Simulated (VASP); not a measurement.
Input of a VASP 6.6.1 run:

INCAR

```
AGGAC    = 1.0          
AGGAX    = 1.0          
ALDAC    = 0.0          
ALDAX    = 1.0          
ALGO     = Normal         # electronic algorithm
EDIFF    = 1E-7           # SCF threshold, eV
EDIFFG   = -0.02          # ionic threshold
ENCUT    = 600            # plane-wave cutoff, eV
GGA      = B5             # functional
IBRION   = 2              # ionic algorithm
ISIF     = 3              # what is computed and relaxed
ISMEAR   = -1             # smearing method
ISPIN    = 2              # spin polarisation
IVDW     = 11             # dispersion correction
LASPH    = T              # aspherical terms in the spheres
LCHARG   = F              # write CHGCAR
LMAXMIX  = 4              # l up to which the mixer works
LORBIT   = 11             # projections on sites
LREAL    = F              # projectors in reciprocal space
LWAVE    = F              # write WAVECAR
MAGMOM   = 0 0 3          # initial moments
NELM     = 100            # most SCF steps
NSW      = 40             # ionic steps
PREC     = Accurate       # precision mode
SIGMA    = 0.05           # smearing width, eV
VDW_S6   = 1.0          
VDW_S8   = 1.682        
VDW_SR   = 1.094        
VDW_SR8  = 1.0
```

File KPOINTS:

```
k-points
0
Gamma
  8 8 4
```

POSCAR

```
FeI2
1.0
    4.0400000000      0.0000000000      0.0000000000
   -2.0200000000      3.4987426313      0.0000000000
    0.0000000000      0.0000000000      6.7500000000
I Fe
2 1
Direct
    0.6666666667      0.3333333333      0.7500000000
    0.3333333333      0.6666666667      0.2500000000
    0.0000000000      0.0000000000      0.0000000000
```

Potentials or basis: VASP PAW PBE potentials, release 64 (I, Fe).

Launch:

```sh
$ cat potpaw_PBE.64/I/POTCAR potpaw_PBE.64/Fe/POTCAR > POTCAR
$ mpirun -np 1 vasp_std > vasp.out
```

(1) What does it give for the space group after relaxing (to 0.05 Å)?

(2) What does it give for the net moment?

Answers

(1) P-3m1 (No. 164).

(2) 4.00 μB per cell.

Time and hardware: the BLYP+D3 cell relaxation behind this (3 atoms in its input) took 9.8 min on one MPI rank of Intel Xeon Platinum 8488C (Sapphire Rapids). The host was shared with other jobs.
